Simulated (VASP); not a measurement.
# ScGa (Cmcm) in VASP: notebook, part 2 of 2

VASP 6.6.1. The steps go on from the part before.

### 4 Single point, r2SCAN

This run uses another cell than the first one, of 19.05 Å³/atom.

POSCAR

```
ScGa
1.0
    1.9886660575     -5.0223848327      0.0000000000
    1.9886660575      5.0223848327      0.0000000000
    0.0000000000      0.0000000000      3.8148056700
Sc Ga
2 2
Direct
    0.8609627211      0.1390372789      0.7500000000
    0.1390372789      0.8609627211      0.2500000000
    0.5807876412      0.4192123588      0.7500000000
    0.4192123588      0.5807876412      0.2500000000
```

INCAR.step1

```
  PREC = Accurate
  ENCUT = 520
  ISMEAR = 0
  SIGMA = 0.1
  LREAL = False
  LASPH = True
  NELM = 100
  NBANDS = 32
  GGA = PE
  ALGO = Normal
  EDIFF = 1E-4
  LWAVE = True
  LCHARG = False
  LUSENCCL = False
```

INCAR.step2

```
  PREC = Accurate
  ENCUT = 520
  EDIFF = 1E-6
  ISMEAR = 0
  SIGMA = 0.1
  LREAL = False
  LASPH = True
  NELM = 100
  ALGO = Normal
  ISIF = 2
  LWAVE = False
  LCHARG = True
  METAGGA = R2SCAN
  LMIXTAU = True
  LELF = True
  LVHAR = True
  NBANDS = 32
  ISTART = 1
  LUSENCCL = False
```

KPOINTS

```
regular mesh
0
Gamma
  12 12 12
```

Potentials or basis: VASP PAW PBE potentials, release 64 (Sc_sv, Ga_d).

Command:

```
$ cat potpaw_PBE.64/Sc_sv/POTCAR potpaw_PBE.64/Ga_d/POTCAR > POTCAR
$ cp INCAR.step1 INCAR
$ mpirun -np 1 vasp_std > vasp.out
$ cp INCAR.step2 INCAR
$ mpirun -np 1 vasp_std > vasp.out
```

OUTCAR:

```text
PREC = Accurate
   ENCUT = 520
   EDIFF = 1E-6
   ISMEAR = 0
   LREAL = False
   LASPH = True
   NELM = 100
   ISIF = 2
   METAGGA = R2SCAN
   ISTART = 1

 ion  position               nearest neighbor table
   1  0.861  0.139  0.750-   3 2.81   4 2.82   4 2.82   4 2.82   4 2.82   3 2.97   3 2.97   2 3.38
                             2 3.38
   2  0.139  0.861  0.250-   4 2.81   3 2.82   3 2.82   3 2.82   3 2.82   4 2.97   4 2.97   1 3.38
                             1 3.38
[... 1048 lines left out ...]
  Direction    XX          YY          ZZ          XY          YZ          ZX
  --------------------------------------------------------------------------------------
  -------------------------------------------------------------------------------------
  Total        2.0447734      2.0569612      2.0465291      0.0000000      0.0000000      0.0000000
  in kB       42.9913921     43.2476411     43.0283054      0.0000000      0.0000000      0.0000000
  external PRESSURE =      43.0891129 kB  Pullay stress =       0.0000000 kB

 VOLUME and BASIS-vectors are now :
 -----------------------------------------------------------------------------
  energy-cutoff  :      520.00
  volume of cell :       76.20
      direct lattice vectors                 reciprocal lattice vectors
     1.988666057 -5.022384833  0.000000000     0.251424817 -0.099554299  0.000000000
     1.988666057  5.022384833  0.000000000     0.251424817  0.099554299 -0.000000000
     0.000000000  0.000000000  3.814805670    -0.000000000  0.000000000  0.262136551

 POSITION                                       TOTAL-FORCE (eV/Angst)
 -----------------------------------------------------------------------------------
      1.98867     -3.62579      2.86110         0.000000      0.006563      0.000000
      1.98867      3.62579      0.95370         0.000000     -0.006563     -0.000000
      1.98867     -0.81149      2.86110         0.000000     -0.006694     -0.000000
      1.98867      0.81149      0.95370         0.000000      0.006694      0.000000
 -----------------------------------------------------------------------------------
    total drift:                                0.000000      0.000000      0.000000

  FREE ENERGIE OF THE ION-ELECTRON SYSTEM (eV)
  ---------------------------------------------------
  free  energy   TOTEN  =       -48.3458028953 eV

  energy  without entropy=      -48.3294734552  energy(sigma->0) =      -48.33763818
```

OUTCAR.step1:

```text
PREC = Accurate
   ENCUT = 520
   ISMEAR = 0
   LREAL = False
   LASPH = True
[... 1075 lines left out ...]
      1.98867     -3.62579      2.86110         0.000000      0.096750     -0.000000
      1.98867      3.62579      0.95370         0.000000     -0.096750      0.000000
      1.98867     -0.81149      2.86110         0.000000     -0.195615      0.000000
      1.98867      0.81149      0.95370         0.000000      0.195615     -0.000000
 -----------------------------------------------------------------------------------
    total drift:                                0.000000      0.000000      0.000000

  FREE ENERGIE OF THE ION-ELECTRON SYSTEM (eV)
  ---------------------------------------------------
  free  energy   TOTEN  =       -20.6494615259 eV

  energy  without entropy=      -20.6312980993  energy(sigma->0) =      -20.64037981
```

It took 21 min on 1 × NVIDIA H100 80GB with 1 thread of AMD EPYC 7R13 (Zen 3), shared host; peak memory 1.7 GiB.

What came out:

```
Free energy            : -48.3458 eV
Pressure               : 4.3 GPa
Largest force          : 0.007 eV/Å
Band gap on the k mesh : zero (bands 24 and 25 overlap by 1.08 eV)
```

Forces in eV/Å, atoms in the order of the input:
```
Sc   0.000  0.007  0.000
Sc   0.000 -0.007  0.000
Ga   0.000 -0.007  0.000
Ga   0.000  0.007  0.000
```

Levels at points of the mesh, in eV from the Fermi level:
| k point | band 21 | band 22 | band 23 | band 24 | band 25 | band 26 | band 27 | band 28 |
| --- | --- | --- | --- | --- | --- | --- | --- | --- |
| (0.00, 0.00, 0.00) | -2.05 | -0.55 | -0.21 | 0.28 | 0.88 | 1.48 | 1.79 | 2.29 |
| (0.50, 0.00, 0.00) | -3.20 | -2.30 | -0.76 | -0.57 | 0.92 | 1.44 | 2.23 | 2.45 |
| (0.50, 0.50, 0.00) | -0.65 | -0.21 | -0.12 | -0.09 | 0.53 | 1.97 | 1.98 | 2.29 |
| (0.00, 0.00, 0.50) | -1.62 | -1.62 | -0.55 | -0.55 | -0.36 | -0.36 | 3.14 | 3.14 |
| (0.50, 0.00, 0.50) | -2.20 | -2.20 | -1.38 | -1.38 | -0.02 | -0.02 | 3.00 | 3.00 |
| (0.50, 0.50, 0.50) | -3.42 | -3.42 | -0.04 | -0.04 | 0.74 | 0.74 | 2.09 | 2.09 |

Caveat: the cell stands under pressure; the PAW data sets were made with another functional, which shifts forces and pressure a little.

### 5 Single point, r2SCAN

This run uses another cell than the first one, of 19.68 Å³/atom.

POSCAR

```
ScGa
1.0
    2.0148030471     -5.0674333516      0.0000000000
    2.0148030471      5.0674333516      0.0000000000
    0.0000000000      0.0000000000      3.8552790065
Sc Ga
2 2
Direct
    0.8619141774      0.1380858226      0.7500000000
    0.1380858226      0.8619141774      0.2500000000
    0.5806957821      0.4193042179      0.7500000000
    0.4193042179      0.5806957821      0.2500000000
```

INCAR.step1

```
SYSTEM = ScGa
  ALGO = Normal
  EDIFF = 1E-4
  ENCUT = 520
  GGA = PE
  ISMEAR = 0
  LASPH = .True.
  LCHARG = .False.
  LREAL = .False.
  LUSENCCL = .False.
  LWAVE = .True.
  NBANDS = 32
  NELM = 100
  PREC = Accurate
  SIGMA = 0.1
```

INCAR.step2

```
SYSTEM = ScGa
  ALGO = Normal
  EDIFF = 1E-7
  ENCUT = 520
  ISIF = 2
  ISMEAR = 0
  ISTART = 1
  LASPH = .True.
  LCHARG = .False.
  LMIXTAU = .True.
  LREAL = .False.
  LUSENCCL = .False.
  LWAVE = .False.
  METAGGA = R2SCAN
  NBANDS = 32
  NELM = 100
  PREC = Accurate
  SIGMA = 0.1
```

KPOINTS

```
k-points
0
Gamma
  12 12 12
  0 0 0
```

Command:

```
$ cat potpaw_PBE.64/Sc_sv/POTCAR potpaw_PBE.64/Ga_d/POTCAR > POTCAR
$ cp INCAR.step1 INCAR
$ mpirun -np 1 vasp_std > vasp.out
$ cp INCAR.step2 INCAR
$ mpirun -np 1 vasp_std > vasp.out
```

Wall time 22 min (1 × NVIDIA H100 80GB with 1 thread of AMD EPYC 7R13 (Zen 3), shared host); peak memory 1.7 GiB.

Results (log left out):

| Item | Value |
| --- | --- |
| Free energy | -48.3899 eV |
| Pressure | 1.3 GPa |
| Largest force | 0.011 eV/Å |
| Band gap on the k mesh | zero (bands 24 and 25 overlap by 1.07 eV) |

Forces on the atoms (eV/Å):
```
Sc   0.000  0.011  0.000
Sc   0.000 -0.011  0.000
Ga   0.000 -0.005  0.000
Ga   0.000  0.005  0.000
```

Levels at points of the mesh, in eV from the Fermi level:
| k point | band 21 | band 22 | band 23 | band 24 | band 25 | band 26 | band 27 | band 28 |
| --- | --- | --- | --- | --- | --- | --- | --- | --- |
| (0.00, 0.00, 0.00) | -2.03 | -0.59 | -0.18 | 0.24 | 0.83 | 1.41 | 1.73 | 2.21 |
| (0.50, 0.00, 0.00) | -3.20 | -2.25 | -0.75 | -0.57 | 0.90 | 1.43 | 2.12 | 2.38 |
| (0.50, 0.50, 0.00) | -0.61 | -0.27 | -0.11 | -0.09 | 0.49 | 1.88 | 1.89 | 2.22 |
| (0.00, 0.00, 0.50) | -1.59 | -1.59 | -0.56 | -0.56 | -0.34 | -0.34 | 3.01 | 3.01 |
| (0.50, 0.00, 0.50) | -2.18 | -2.18 | -1.36 | -1.36 | -0.01 | -0.01 | 2.86 | 2.86 |
| (0.50, 0.50, 0.50) | -3.37 | -3.37 | -0.07 | -0.07 | 0.71 | 0.71 | 2.01 | 2.01 |

Caveat: the PAW data sets were made with another functional, which shifts forces and pressure a little.

### 6 Single point, r2SCAN

This run uses another cell than the first one, of 19.91 Å³/atom.

POSCAR

```
ScGa
1.0
    2.0236795715     -5.0846240173      0.0000000000
    2.0236795715      5.0846240173      0.0000000000
    0.0000000000      0.0000000000      3.8704647840
Sc Ga
2 2
Direct
    0.8622114256      0.1377885744      0.7500000000
    0.1377885744      0.8622114256      0.2500000000
    0.5806210012      0.4193789988      0.7500000000
    0.4193789988      0.5806210012      0.2500000000
```

INCAR.step1

```
PREC = Accurate ; ENCUT = 520
ISMEAR = 0 ; SIGMA = 0.1
LREAL = False ; LASPH = True
NELM = 80 ; NBANDS = 32
GGA = PE ; ALGO = Normal
EDIFF = 1E-4 ; LWAVE = True
LCHARG = False ; LUSENCCL = False
```

INCAR.step2

```
PREC = Accurate ; ENCUT = 520
EDIFF = 1E-6 ; ISMEAR = 0
SIGMA = 0.1 ; LREAL = False
LASPH = True ; NELM = 80
ALGO = Normal ; ISIF = 2
LWAVE = False ; LCHARG = False
METAGGA = R2SCAN ; LMIXTAU = True
NBANDS = 32 ; ISTART = 1
LUSENCCL = False
```

KPOINTS

```
Automatic mesh
0
Gamma
  12 12 12
```

Potentials or basis: VASP PAW PBE potentials, release 64 (Sc_sv, Ga_d).

Command:

```
$ cat potpaw_PBE.64/Sc_sv/POTCAR potpaw_PBE.64/Ga_d/POTCAR > POTCAR
$ cp INCAR.step1 INCAR
$ mpirun -np 1 vasp_std > vasp.out
$ cp INCAR.step2 INCAR
$ mpirun -np 1 vasp_std > vasp.out
```

OUTCAR:

```text
PREC = Accurate
   ENCUT = 520
   EDIFF = 1E-6
   ISMEAR = 0
   LREAL = False
   LASPH = True
   NELM = 80
   ISIF = 2
   METAGGA = R2SCAN
   ISTART = 1

 ion  position               nearest neighbor table
   1  0.862  0.138  0.750-   4 2.86   4 2.86   4 2.86   4 2.86   3 2.86   3 3.00   3 3.00   2 3.41
                             2 3.41
   2  0.138  0.862  0.250-   3 2.86   3 2.86   3 2.86   3 2.86   4 2.86   4 3.00   4 3.00   1 3.41
                             1 3.41
   3  0.581  0.419  0.750-   4 2.54   4 2.54   2 2.86   2 2.86   2 2.86   2 2.86   1 2.86   1 3.00
                             1 3.00
   4  0.419  0.581  0.250-   3 2.54   3 2.54   1 2.86   1 2.86   1 2.86   1 2.86   2 2.86   2 3.00
                             2 3.00

  LATTYP: Found a base centered orthorhombic cell.
 ALAT       =     4.0473591430
 B/A-ratio  =     2.5125637917
 C/A-ratio  =     0.9562938813

  Lattice vectors:

 A1 = (   2.0236795715,  -5.0846240173,   0.0000000000)
 A2 = (   2.0236795715,   5.0846240173,   0.0000000000)
 A3 = (   0.0000000000,   0.0000000000,   3.8704647840)

Analysis of symmetry for initial positions (statically):
=====================================================================
 Subroutine PRICEL returns:
 Original cell was already a primitive cell.

 Routine SETGRP: Setting up the symmetry group for a
 base centered orthorhombic supercell.

 Subroutine GETGRP returns: Found  8 space group operations
 (whereof  4 operations were pure point group operations)
 out of a pool of  8 trial point group operations.

The static configuration has the point symmetry C_2h.
 The point group associated with its full space group is D_2h.

Analysis of symmetry for dynamics (positions and initial velocities):
=====================================================================
 Subroutine PRICEL returns:
 Original cell was already a primitive cell.

 Routine SETGRP: Setting up the symmetry group for a
 base centered orthorhombic supercell.

 Subroutine GETGRP returns: Found  8 space group operations
 (whereof  4 operations were pure point group operations)
 out of a pool of  8 trial point group operations.

The dynamic configuration has the point symmetry C_2h.
 The point group associated with its full space group is D_2h.

 Subroutine INISYM returns: Found  8 space group operations
 (whereof  4 operations are pure point group operations),
 and found     1 'primitive' translations

----------------------------------------------------------------------------------------

                                     Primitive cell

  volume of cell :      79.6515

  direct lattice vectors                    reciprocal lattice vectors
     2.023679572 -5.084624017  0.000000000     0.247074689 -0.098335688  0.000000000
     2.023679572  5.084624017  0.000000000     0.247074689  0.098335688 -0.000000000
     0.000000000  0.000000000  3.870464784    -0.000000000  0.000000000  0.258366903

  length of vectors
     5.472538753  5.472538753  3.870464784     0.265924443  0.265924443  0.258366903

  position of ions in fractional coordinates (direct lattice)
     0.862211426  0.137788574  0.750000000
     0.137788574  0.862211426  0.250000000
     0.580621001  0.419378999  0.750000000
     0.419378999  0.580621001  0.250000000
[... 31 lines left out ...]

 Found    301 irreducible k-points:

 Following reciprocal coordinates:
            Coordinates               Weight
  0.000000  0.000000  0.000000      1.000000
  0.083333  0.000000  0.000000      4.000000
  0.166667  0.000000  0.000000      4.000000
  0.250000  0.000000  0.000000      4.000000
  0.333333  0.000000  0.000000      4.000000
  0.416667  0.000000  0.000000      4.000000
[... 16 lines left out ...]
  0.500000  0.166667  0.000000      4.000000
 -0.416667  0.166667  0.000000      4.000000
 [... further k-points ...]
   k-points           NKPTS =    301   k-points in BZ     NKDIM =    301   number of bands    NBANDS=     32
   number of dos      NEDOS =    301   number of ions     NIONS =      4
   total plane-waves  NPLWV =  52920
   dimension x,y,z NGX =    42 NGY =   42 NGZ =   30
   dimension x,y,z NGXF=    84 NGYF=   84 NGZF=   60
   ions per type =               2   2
   NGX,Y,Z   is equivalent  to a cutoff of  12.76, 12.76, 12.89 a.u.
   NGXF,Y,Z  is equivalent  to a cutoff of  25.52, 25.52, 25.77 a.u.
 SYSTEM =  unknown system
   PREC   = accura    normal or accurate (medium, high low for compatibility)
   ISTART =      1    job   : 0-new  1-cont  2-samecut
   ICHARG =      0    charge: 1-file 2-atom 10-const
   ISPIN  =      1    spin polarized calculation?
   LNONCOLLINEAR =      F non collinear calculations
   LSORBIT =      F    spin-orbit coupling
   LASPH  =      T    aspherical Exc in radial PAW
   ENCUT  =  520.0 eV  38.22 Ry    6.18 a.u.  10.18 10.18  7.20*2*pi/ulx,y,z
   NELM   =     80;   NELMIN=  2; NELMDL=  0     # of ELM steps
   EDIFF  = 0.1E-05   stopping-criterion for ELM
   LREAL  =      F    real-space projection
   EDIFFG = 0.1E-04   stopping-criterion for IOM
   NSW    =      0    number of steps for IOM
   IBRION =     -1    ionic relax: 0-MD 1-quasi-New 2-CG
   NFREE  =      0    steps in history (QN), initial steepest desc. (CG)
   ISIF   =      2    stress and relaxation
   ISYM   =      2    0-nonsym 1-usesym 2-fastsym
   POTIM  = 0.5000    time-step for ionic-motion
   TEBEG  =    0.0;   TEEND  =   0.0 temperature during run
   PSTRESS=    0.0 pullay stress
   NELECT =      48.0000    total number of electrons
   NUPDOWN=      -1.0000    fix difference up-down
   EMIN   =  10.00;   EMAX   =-10.00  energy-range for DOS
   EFERMI =   0.00;   METHOD = LEGACY
   ISMEAR =     0;   SIGMA  =   0.10  broadening in eV -4-tet -1-fermi 0-gaus
   EFERMI_NEDOS =   21; number of points for ismear=-14 and -15
   IALGO  =     38    algorithm
   IMIX   =      4    mixing-type and parameters
     AMIX     =   0.40;   BMIX     =  1.00
     AMIX_MAG =   1.60;   BMIX_MAG =  1.00
  volume/ion in A,a.u.               =      19.91       134.38
  Fermi-wavevector in a.u.,A,eV,Ry     =   1.382794  2.613101 26.015944  1.912118
  Thomas-Fermi vector in A             =   2.507452
   LORBIT       =      0    0 simple, 1 ext, 2 COOP (PROOUT), +10 PAW based schemes
   METAGGA = R2SCAN    functional components
   LHFCALC =     F    Hartree Fock is set to
   AEXX    =    0.0000 exact exchange contribution
   IVDW    =     0    specifies the selected vdW correction
   LEPSILON=     F    determine dielectric tensor
   LRPA    =     F    only Hartree local field effects (RPA)
 non-spin polarized calculation
 Gauss-broadening in eV      SIGMA  =   0.10
  energy-cutoff  :      520.00
  volume of cell :       79.65
 maximum number of plane-waves:      2191
 NGX is ok and might be reduce to    42
   NGX = 21   NGY = 21   NGZ = 15

 number of electron      47.9999989 magnetization

 Free energy of the ion-electron system (eV)
  ---------------------------------------------------
  ext. energy  EPLUGINS =         0.00000000
  ---------------------------------------------------
  free energy    TOTEN  =       -48.39446554 eV

  energy without entropy =      -48.37791989  energy(sigma->0) =      -48.38619271

 E-fermi :   4.7914     XC(G=0): -11.6040

 val. band max:        4.7901659727   @ k =   0.0000   0.0000   0.4167
 cond. band min:       4.7933502810   @ k =   0.0833   0.0833   0.0000
 fundamental gap:      0.0031843084
 Fermi energy:         4.7914122946

 k-point     1 :       0.0000    0.0000    0.0000
  band No.  band energies     occupation
      1     -46.8943      2.00000
      2     -46.8708      2.00000
      3     -24.6275      2.00000
      4     -24.5571      2.00000
      5     -24.5352      2.00000
      6     -24.5299      2.00000
[... 829 lines left out ...]
     31       7.9379      0.00000
     32       8.7976      0.00000

 [... further k-points ...]

------------------------ aborting loop because EDIFF is reached ----------------------------------------

  FORCE on cell =-STRESS in cart. coord.  units (eV):
  Direction    XX          YY          ZZ          XY          YZ          ZX
  --------------------------------------------------------------------------------------
  -------------------------------------------------------------------------------------
  Total        0.1460381      0.1333103      0.1256414      0.0000000     -0.0000000      0.0000000
  in kB        2.9375353      2.6815180      2.5272591      0.0000000     -0.0000000      0.0000000
  external PRESSURE =       2.7154375 kB  Pullay stress =       0.0000000 kB

 VOLUME and BASIS-vectors are now :
 -----------------------------------------------------------------------------
  energy-cutoff  :      520.00
  volume of cell :       79.65
      direct lattice vectors                 reciprocal lattice vectors
     2.023679572 -5.084624017  0.000000000     0.247074689 -0.098335688  0.000000000
     2.023679572  5.084624017  0.000000000     0.247074689  0.098335688 -0.000000000
     0.000000000  0.000000000  3.870464784    -0.000000000  0.000000000  0.258366903

 POSITION                                       TOTAL-FORCE (eV/Angst)
 -----------------------------------------------------------------------------------
      2.02368     -3.68342      2.90285         0.000000      0.009372     -0.000000
      2.02368      3.68342      0.96762         0.000000     -0.009372     -0.000000
      2.02368     -0.81985      2.90285         0.000000     -0.002807      0.000000
      2.02368      0.81985      0.96762         0.000000      0.002807     -0.000000
 -----------------------------------------------------------------------------------
    total drift:                                0.000000      0.000000     -0.000000

  FREE ENERGIE OF THE ION-ELECTRON SYSTEM (eV)
  ---------------------------------------------------
  free  energy   TOTEN  =       -48.3944655371 eV

  energy  without entropy=      -48.3779198918  energy(sigma->0) =      -48.38619271
```

Run time: 22 min. Hardware: 1 × NVIDIA H100 80GB with 1 thread of AMD EPYC 7R13 (Zen 3), shared host; peak memory 1.8 GiB.

What came out:

* Free energy: -48.3945 eV
* Pressure: 0.3 GPa
* Largest force: 0.009 eV/Å
* Band gap on the k mesh: zero (bands 24 and 25 overlap by 1.06 eV)

Forces on the atoms (eV/Å):
```
Sc   0.000  0.009  0.000
Sc   0.000 -0.009  0.000
Ga   0.000 -0.003  0.000
Ga   0.000  0.003  0.000
```

Caveat: the PAW data sets were made with another functional, which shifts forces and pressure a little.

### 7 Overview

```csv
cell,k mesh,gap on the mesh (eV),pressure (GPa),largest force (eV/Å)
"a = 5.393, b = 5.393, c = 3.969 Å, angles 90.0, 90.0, 143.0°, 4 atoms, atomic positions A",12 × 12 × 12,none,12.5,0.01
"a = 5.141, b = 5.141, c = 3.828 Å, angles 90.0, 90.0, 146.4°, 4 atoms, atomic positions B",14 × 14 × 12,none,51.0,0.02
"a = 5.402, b = 5.402, c = 3.815 Å, angles 90.0, 90.0, 136.8°, 4 atoms, atomic positions C",12 × 12 × 12,none,4.3,0.01
"a = 5.453, b = 5.453, c = 3.855 Å, angles 90.0, 90.0, 136.6°, 4 atoms, atomic positions D",12 × 12 × 12,none,1.3,0.01
"a = 5.473, b = 5.473, c = 3.870 Å, angles 90.0, 90.0, 136.6°, 4 atoms, atomic positions E",12 × 12 × 12,none,0.3,0.01
```

Alike in all rows: task single point; level r2SCAN; potentials or basis VASP PAW PBE potentials, release 64 (Sc_sv, Ga_d); no spin polarisation; cutoff (eV) 520; smearing gaussian 0.1 eV.

Caveats: the PAW data sets were made with another functional, which shifts forces and pressure a little; the cell stands under pressure (at least some runs).

Total energies depend on the potentials used, so only differences within one code and one set of settings carry meaning.
